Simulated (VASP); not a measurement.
# ScF3 (P4/mmm) in VASP: notebook

ScF3 is run at these levels: r2SCAN; tasks: single point.

Everything below comes from runs of VASP 6.6.1. Logs are shortened: lines on timing, memory, paths and dates and some standing lists are left out, and cuts for length are marked.

## Step 1: The cell of the first run

Symmetry: P4/mmm, No. 123, tetragonal system. Conventional cell: a = 4.504 Å, b = 4.504 Å, c = 3.184 Å, α = 90.00°, β = 90.00°, γ = 90.00°. Sc (site symmetry 4/mmm) has 2 F at 1.59 Å within 2.1 Å. F (site symmetry mmm) has 2 Sc at 2.25 Å and 4 F at 2.76 Å within 3.0 Å. F (site symmetry 4/mmm) has 2 Sc at 1.59 Å within 2.1 Å.

## Step 2: Single point, r2SCAN

POSCAR

```
ScF3
1.0
    4.5040495781      0.0000000000      0.0000000000
    0.0000000000      4.5040495781      0.0000000000
    0.0000000000      0.0000000000      3.1843630517
Sc F
1 3
Direct
    0.0000000000      0.0000000000      0.0000000000
    0.5000000000      0.0000000000      0.0000000000
    0.0000000000      0.5000000000      0.0000000000
    0.0000000000      0.0000000000      0.5000000000
```

INCAR.step1

```
SYSTEM = ScF3
ALGO = Normal
EDIFF = 1E-4
ENCUT = 520
GGA = PE
ISMEAR = 0
LASPH = .True.
LCHARG = .False.
LREAL = .False.
LWAVE = .True.
NBANDS = 24
NELM = 80
PREC = Accurate
SIGMA = 0.05
```

INCAR.step2

```
SYSTEM = ScF3
ALGO = Normal
EDIFF = 1E-6
ENCUT = 520
ISIF = 2
ISMEAR = 0
ISTART = 1
LASPH = .True.
LCHARG = .False.
LMIXTAU = .True.
LREAL = .False.
LWAVE = .False.
METAGGA = R2SCAN
NBANDS = 24
NELM = 80
PREC = Accurate
SIGMA = 0.05
```

KPOINTS

```
k-points
0
Gamma
  6 6 6
  0 0 0
```

Potentials or basis: VASP PAW PBE potentials, release 64 (Sc_sv, F).

Run with:

```console
cat potpaw_PBE.64/Sc_sv/POTCAR potpaw_PBE.64/F/POTCAR > POTCAR
cp INCAR.step1 INCAR
mpirun -np 1 vasp_std > vasp.out
cp INCAR.step2 INCAR
mpirun -np 1 vasp_std > vasp.out
```

OUTCAR:

```text
SYSTEM = ScF3
   EDIFF = 1E-6
   ENCUT = 520
   ISIF = 2
   ISMEAR = 0
   ISTART = 1
   LASPH = .True.
   LREAL = .False.
   METAGGA = R2SCAN
   NELM = 80
   PREC = Accurate

 ion  position               nearest neighbor table
   1  0.000  0.000  0.000-   4 1.59   4 1.59   2 2.25   3 2.25   3 2.25   2 2.25
   2  0.500  0.000  0.000-   1 2.25   1 2.25
   3  0.000  0.500  0.000-   1 2.25   1 2.25
   4  0.000  0.000  0.500-   1 1.59   1 1.59

  LATTYP: Found a simple tetragonal cell.
 ALAT       =     4.5040495781
 C/A-ratio  =     0.7070000000

  Lattice vectors:

 A1 = (   4.5040495781,   0.0000000000,   0.0000000000)
 A2 = (   0.0000000000,   4.5040495781,   0.0000000000)
 A3 = (   0.0000000000,   0.0000000000,   3.1843630517)

Analysis of symmetry for initial positions (statically):
=====================================================================
 Subroutine PRICEL returns:
 Original cell was already a primitive cell.

 Routine SETGRP: Setting up the symmetry group for a
 simple tetragonal supercell.

 Subroutine GETGRP returns: Found 16 space group operations
 (whereof 16 operations were pure point group operations)
 out of a pool of 16 trial point group operations.

The static configuration has the point symmetry D_4h.

Analysis of symmetry for dynamics (positions and initial velocities):
=====================================================================
 Subroutine PRICEL returns:
 Original cell was already a primitive cell.

 Routine SETGRP: Setting up the symmetry group for a
 simple tetragonal supercell.

 Subroutine GETGRP returns: Found 16 space group operations
 (whereof 16 operations were pure point group operations)
 out of a pool of 16 trial point group operations.

The dynamic configuration has the point symmetry D_4h.

 Subroutine INISYM returns: Found 16 space group operations
 (whereof 16 operations are pure point group operations),
 and found     1 'primitive' translations

----------------------------------------------------------------------------------------

                                     Primitive cell

  volume of cell :      64.5995

  direct lattice vectors                    reciprocal lattice vectors
     4.504049578  0.000000000  0.000000000     0.222022423  0.000000000  0.000000000
     0.000000000  4.504049578  0.000000000     0.000000000  0.222022423  0.000000000
     0.000000000  0.000000000  3.184363052     0.000000000  0.000000000  0.314034544

  length of vectors
     4.504049578  4.504049578  3.184363052     0.222022423  0.222022423  0.314034544

  position of ions in fractional coordinates (direct lattice)
     0.000000000  0.000000000  0.000000000
     0.500000000  0.000000000  0.000000000
     0.000000000  0.500000000  0.000000000
     0.000000000  0.000000000  0.500000000

  ion indices of the primitive-cell ions
   primitive index   ion index
                 1           1
                 2           2
                 3           3
                 4           4

----------------------------------------------------------------------------------------

 KPOINTS: k-points

Automatic generation of k-mesh.
 Grid dimensions read from file:
 generate k-points for:    6    6    6

 Generating k-lattice:

  Cartesian coordinates                     Fractional coordinates (reciprocal lattice)
     0.037003737  0.000000000  0.000000000     0.166666667  0.000000000  0.000000000
     0.000000000  0.037003737  0.000000000     0.000000000  0.166666667  0.000000000
     0.000000000  0.000000000  0.052339091     0.000000000  0.000000000  0.166666667

  Length of vectors
     0.037003737  0.037003737  0.052339091

  Shift w.r.t. Gamma in fractional coordinates (k-lattice)
     0.000000000  0.000000000  0.000000000

 Subroutine IBZKPT returns following result:
 ===========================================

 Found     40 irreducible k-points:

 Following reciprocal coordinates:
            Coordinates               Weight
  0.000000  0.000000  0.000000      1.000000
  0.166667  0.000000  0.000000      4.000000
  0.333333  0.000000  0.000000      4.000000
  0.500000  0.000000  0.000000      2.000000
  0.166667  0.166667  0.000000      4.000000
  0.333333  0.166667  0.000000      8.000000
[... 16 lines left out ...]
  0.333333  0.000000  0.333333      8.000000
  0.500000  0.000000  0.333333      4.000000
 [... further k-points ...]
   k-points           NKPTS =     40   k-points in BZ     NKDIM =     40   number of bands    NBANDS=     24
   number of dos      NEDOS =    301   number of ions     NIONS =      4
   total plane-waves  NPLWV =  31104
   dimension x,y,z NGX =    36 NGY =   36 NGZ =   24
   dimension x,y,z NGXF=    72 NGYF=   72 NGZF=   48
   ions per type =               1   3
   NGX,Y,Z   is equivalent  to a cutoff of  13.29, 13.29, 12.53 a.u.
   NGXF,Y,Z  is equivalent  to a cutoff of  26.58, 26.58, 25.06 a.u.
 SYSTEM =  ScF3
   PREC   = accura    normal or accurate (medium, high low for compatibility)
   ISTART =      1    job   : 0-new  1-cont  2-samecut
   ICHARG =      0    charge: 1-file 2-atom 10-const
   ISPIN  =      1    spin polarized calculation?
   LNONCOLLINEAR =      F non collinear calculations
   LSORBIT =      F    spin-orbit coupling
   LASPH  =      T    aspherical Exc in radial PAW
   ENCUT  =  520.0 eV  38.22 Ry    6.18 a.u.   8.37  8.37  5.92*2*pi/ulx,y,z
   NELM   =     80;   NELMIN=  2; NELMDL=  0     # of ELM steps
   EDIFF  = 0.1E-05   stopping-criterion for ELM
   LREAL  =      F    real-space projection
   EDIFFG = 0.1E-04   stopping-criterion for IOM
   NSW    =      0    number of steps for IOM
   IBRION =     -1    ionic relax: 0-MD 1-quasi-New 2-CG
   NFREE  =      0    steps in history (QN), initial steepest desc. (CG)
   ISIF   =      2    stress and relaxation
   ISYM   =      2    0-nonsym 1-usesym 2-fastsym
   POTIM  = 0.5000    time-step for ionic-motion
   TEBEG  =    0.0;   TEEND  =   0.0 temperature during run
   PSTRESS=    0.0 pullay stress
   NELECT =      32.0000    total number of electrons
   NUPDOWN=      -1.0000    fix difference up-down
   EMIN   =  10.00;   EMAX   =-10.00  energy-range for DOS
   EFERMI =   0.00;   METHOD = LEGACY
   ISMEAR =     0;   SIGMA  =   0.05  broadening in eV -4-tet -1-fermi 0-gaus
   EFERMI_NEDOS =   21; number of points for ismear=-14 and -15
   IALGO  =     38    algorithm
   IMIX   =      4    mixing-type and parameters
     AMIX     =   0.40;   BMIX     =  1.00
     AMIX_MAG =   1.60;   BMIX_MAG =  1.00
  volume/ion in A,a.u.               =      16.15       108.98
  Fermi-wavevector in a.u.,A,eV,Ry     =   1.295334  2.447827 22.829091  1.677891
  Thomas-Fermi vector in A             =   2.426861
   LORBIT       =      0    0 simple, 1 ext, 2 COOP (PROOUT), +10 PAW based schemes
   METAGGA = R2SCAN    functional components
   LHFCALC =     F    Hartree Fock is set to
   AEXX    =    0.0000 exact exchange contribution
   IVDW    =     0    specifies the selected vdW correction
   LEPSILON=     F    determine dielectric tensor
   LRPA    =     F    only Hartree local field effects (RPA)
 non-spin polarized calculation
 Gauss-broadening in eV      SIGMA  =   0.05
  energy-cutoff  :      520.00
  volume of cell :       64.60
 maximum number of plane-waves:      1767
 NGX is ok and might be reduce to    36
   NGX = 17   NGY = 17   NGZ = 11

 number of electron      31.9999983 magnetization

 Free energy of the ion-electron system (eV)
  ---------------------------------------------------
  ext. energy  EPLUGINS =         0.00000000
  ---------------------------------------------------
  free energy    TOTEN  =       -31.49904212 eV

  energy without entropy =      -31.49904212  energy(sigma->0) =      -31.49904212

 E-fermi :  -2.8364     XC(G=0):  -8.6234

 val. band max:       -3.1358394597   @ k =   0.5000   0.5000   0.5000
 cond. band min:       2.6515539980   @ k =   0.0000   0.0000   0.0000
 fundamental gap:      5.7873934577
 Fermi energy:        -2.8363942385

 k-point     1 :       0.0000    0.0000    0.0000
  band No.  band energies     occupation
      1     -52.0708      2.00000
      2     -31.4615      2.00000
      3     -29.3998      2.00000
      4     -29.2899      2.00000
      5     -29.2899      2.00000
      6     -23.7422      2.00000
[... 16 lines left out ...]
     23      11.9572      0.00000
     24      11.9572      0.00000

 k-point     2 :       0.1667    0.0000    0.0000
  band No.  band energies     occupation
      1     -52.0706      2.00000
      2     -31.4613      2.00000
      3     -29.3993      2.00000
      4     -29.3156      2.00000
      5     -29.2896      2.00000
      6     -23.7126      2.00000
[... 16 lines left out ...]
     23      10.7200      0.00000
     24      12.0643      0.00000

 k-point     3 :       0.3333    0.0000    0.0000
  band No.  band energies     occupation
      1     -52.0702      2.00000
      2     -31.4611      2.00000
      3     -29.3991      2.00000
      4     -29.3658      2.00000
      5     -29.2892      2.00000
      6     -23.6885      2.00000
[... 16 lines left out ...]
     23       9.5385      0.00000
     24      12.4115      0.00000

 k-point     4 :       0.5000    0.0000    0.0000
  band No.  band energies     occupation
      1     -52.0701      2.00000
      2     -31.4609      2.00000
      3     -29.3988      2.00000
      4     -29.3906      2.00000
      5     -29.2890      2.00000
      6     -23.6837      2.00000
[... 16 lines left out ...]
     23       9.1339      0.00000
     24      12.9272      0.00000

 k-point     5 :       0.1667    0.1667    0.0000
  band No.  band energies     occupation
      1     -52.0704      2.00000
      2     -31.4612      2.00000
      3     -29.3994      2.00000
      4     -29.3154      2.00000
      5     -29.3153      2.00000
      6     -23.6683      2.00000
[... 451 lines left out ...]
 k-point    22 :       0.1667    0.0000    0.3333
  band No.  band energies     occupation
      1     -51.9521      2.00000
      2     -34.6566      2.00000
      3     -29.2382      2.00000
      4     -29.2128      2.00000
      5     -23.9878      2.00000
      6     -23.6543      2.00000
[... 16 lines left out ...]
     23      11.2341      0.00000
     24      12.6253      0.00000

 k-point    23 :       0.3333    0.0000    0.3333
  band No.  band energies     occupation
      1     -51.9518      2.00000
      2     -34.6563      2.00000
      3     -29.2875      2.00000
      4     -29.2124      2.00000
      5     -23.9872      2.00000
      6     -23.6324      2.00000
[... 16 lines left out ...]
     23      10.3946      0.00000
     24      12.7199      0.00000

 k-point    24 :       0.5000    0.0000    0.3333
  band No.  band energies     occupation
      1     -51.9516      2.00000
      2     -34.6561      2.00000
      3     -29.3115      2.00000
      4     -29.2123      2.00000
      5     -23.9869      2.00000
      6     -23.6281      2.00000
[... 16 lines left out ...]
     23      10.2600      0.00000
     24      12.6679      0.00000

 [... further k-points ...]
[... 5 lines left out ...]
  --------------------------------------------------------------------------------------
  -------------------------------------------------------------------------------------
  Total       -7.3608997     -7.3608997     57.2584552      0.0000000      0.0000000      0.0000000
  in kB     -182.5629245   -182.5629245   1420.1077852      0.0000000      0.0000000      0.0000000
  external PRESSURE =     351.6606454 kB  Pullay stress =       0.0000000 kB

 VOLUME and BASIS-vectors are now :
 -----------------------------------------------------------------------------
  energy-cutoff  :      520.00
  volume of cell :       64.60
      direct lattice vectors                 reciprocal lattice vectors
     4.504049578  0.000000000  0.000000000     0.222022423  0.000000000  0.000000000
     0.000000000  4.504049578  0.000000000     0.000000000  0.222022423  0.000000000
     0.000000000  0.000000000  3.184363052     0.000000000  0.000000000  0.314034544

 POSITION                                       TOTAL-FORCE (eV/Angst)
 -----------------------------------------------------------------------------------
      0.00000      0.00000      0.00000         0.000000      0.000000      0.000000
      2.25202      0.00000      0.00000         0.000000      0.000000      0.000000
      0.00000      2.25202      0.00000         0.000000      0.000000      0.000000
      0.00000      0.00000      1.59218         0.000000      0.000000      0.000000
 -----------------------------------------------------------------------------------
    total drift:                                0.000000      0.000000     -0.000000

  FREE ENERGIE OF THE ION-ELECTRON SYSTEM (eV)
  ---------------------------------------------------
  free  energy   TOTEN  =       -31.4990421211 eV

  energy  without entropy=      -31.4990421211  energy(sigma->0) =      -31.49904212
```

It took 2.9 min on 1 thread of AMD EPYC 7R13 (Zen 3), shared host; peak memory 0.18 GiB.

What came out:

| Property | Result |
| --- | --- |
| Free energy | -31.4990 eV |
| Pressure | 35.2 GPa |
| Band gap on the k mesh | 5.79 eV (least direct gap 5.87 eV) |

Stress tensor (GPa, compression positive):
```
-18.26   0.00   0.00
  0.00 -18.26   0.00
  0.00   0.00 142.01
```

Caveat: the stress differs along the axes, from -18 to 142 GPa; the PAW data sets were made with another functional, which shifts forces and pressure a little.

## Step 3: Single point, r2SCAN

POSCAR

```
ScF3
1.0
    3.5748665192      0.0000000000      0.0000000000
    0.0000000000      3.5748665192      0.0000000000
    0.0000000000      0.0000000000      5.0548612581
Sc F
1 3
Direct
    0.0000000000      0.0000000000      0.0000000000
    0.5000000000      0.0000000000      0.0000000000
    0.0000000000      0.5000000000      0.0000000000
    0.0000000000      0.0000000000      0.5000000000
```

INCAR.step1

```
SYSTEM = ScF3
ALGO = Normal
EDIFF = 1E-4
ENCUT = 520
GGA = PE
ISMEAR = 0
LASPH = .TRUE.
LCHARG = .FALSE.
LREAL = .FALSE.
LWAVE = .TRUE.
NBANDS = 24
NELM = 80
PREC = Accurate
SIGMA = 0.05
```

INCAR.step2

```
SYSTEM = ScF3
ALGO = Normal
EDIFF = 1E-6
ENCUT = 520
ISIF = 2
ISMEAR = 0
ISTART = 1
LASPH = .TRUE.
LCHARG = .FALSE.
LMIXTAU = .TRUE.
LREAL = .FALSE.
LWAVE = .FALSE.
METAGGA = R2SCAN
NBANDS = 24
NELM = 80
PREC = Accurate
SIGMA = 0.05
```

KPOINTS

```
k-points
0
G
  6 6 6
  0 0 0
```

Potentials or basis: VASP PAW PBE potentials, release 64 (Sc_sv, F).

Run with:

```console
cat potpaw_PBE.64/Sc_sv/POTCAR potpaw_PBE.64/F/POTCAR > POTCAR
cp INCAR.step1 INCAR
mpirun -np 1 vasp_std > vasp.out
cp INCAR.step2 INCAR
mpirun -np 1 vasp_std > vasp.out
```

Wall time 3.1 min (1 thread of AMD EPYC 7R13 (Zen 3), shared host); peak memory 0.18 GiB.

Results (log left out):

```
Free energy            : -34.0059 eV
Pressure               : 25.5 GPa
Band gap on the k mesh : 4.55 eV (least direct gap 4.59 eV)
```

Stress tensor (GPa, compression positive):
```
 50.95   0.00   0.00
  0.00  50.95   0.00
  0.00   0.00 -25.55
```

Levels at points of the mesh, in eV from the valence-band top:
```tsv
k point	band 13	band 14	band 15	band 16	band 17	band 18	band 19	band 20
(0.00, 0.00, 0.00)	-4.07	-0.98	-0.04	-0.04	4.55	4.62	4.67	4.67
(0.50, 0.00, 0.00)	-4.24	-0.98	-0.56	0.00	4.77	5.42	6.27	6.33
(0.50, 0.50, 0.00)	-3.74	-1.00	-0.45	-0.45	6.09	6.46	6.46	7.50
(0.00, 0.00, 0.50)	-4.06	-1.68	-0.12	-0.12	4.55	4.84	4.84	6.36
(0.50, 0.00, 0.50)	-4.24	-1.57	-0.46	-0.07	4.93	6.27	6.44	6.66
(0.50, 0.50, 0.50)	-3.74	-1.47	-0.36	-0.36	6.57	6.57	7.33	7.51
```

Caveat: the stress differs along the axes, from -26 to 51 GPa; the PAW data sets were made with another functional, which shifts forces and pressure a little. A k mesh can miss the band edges.
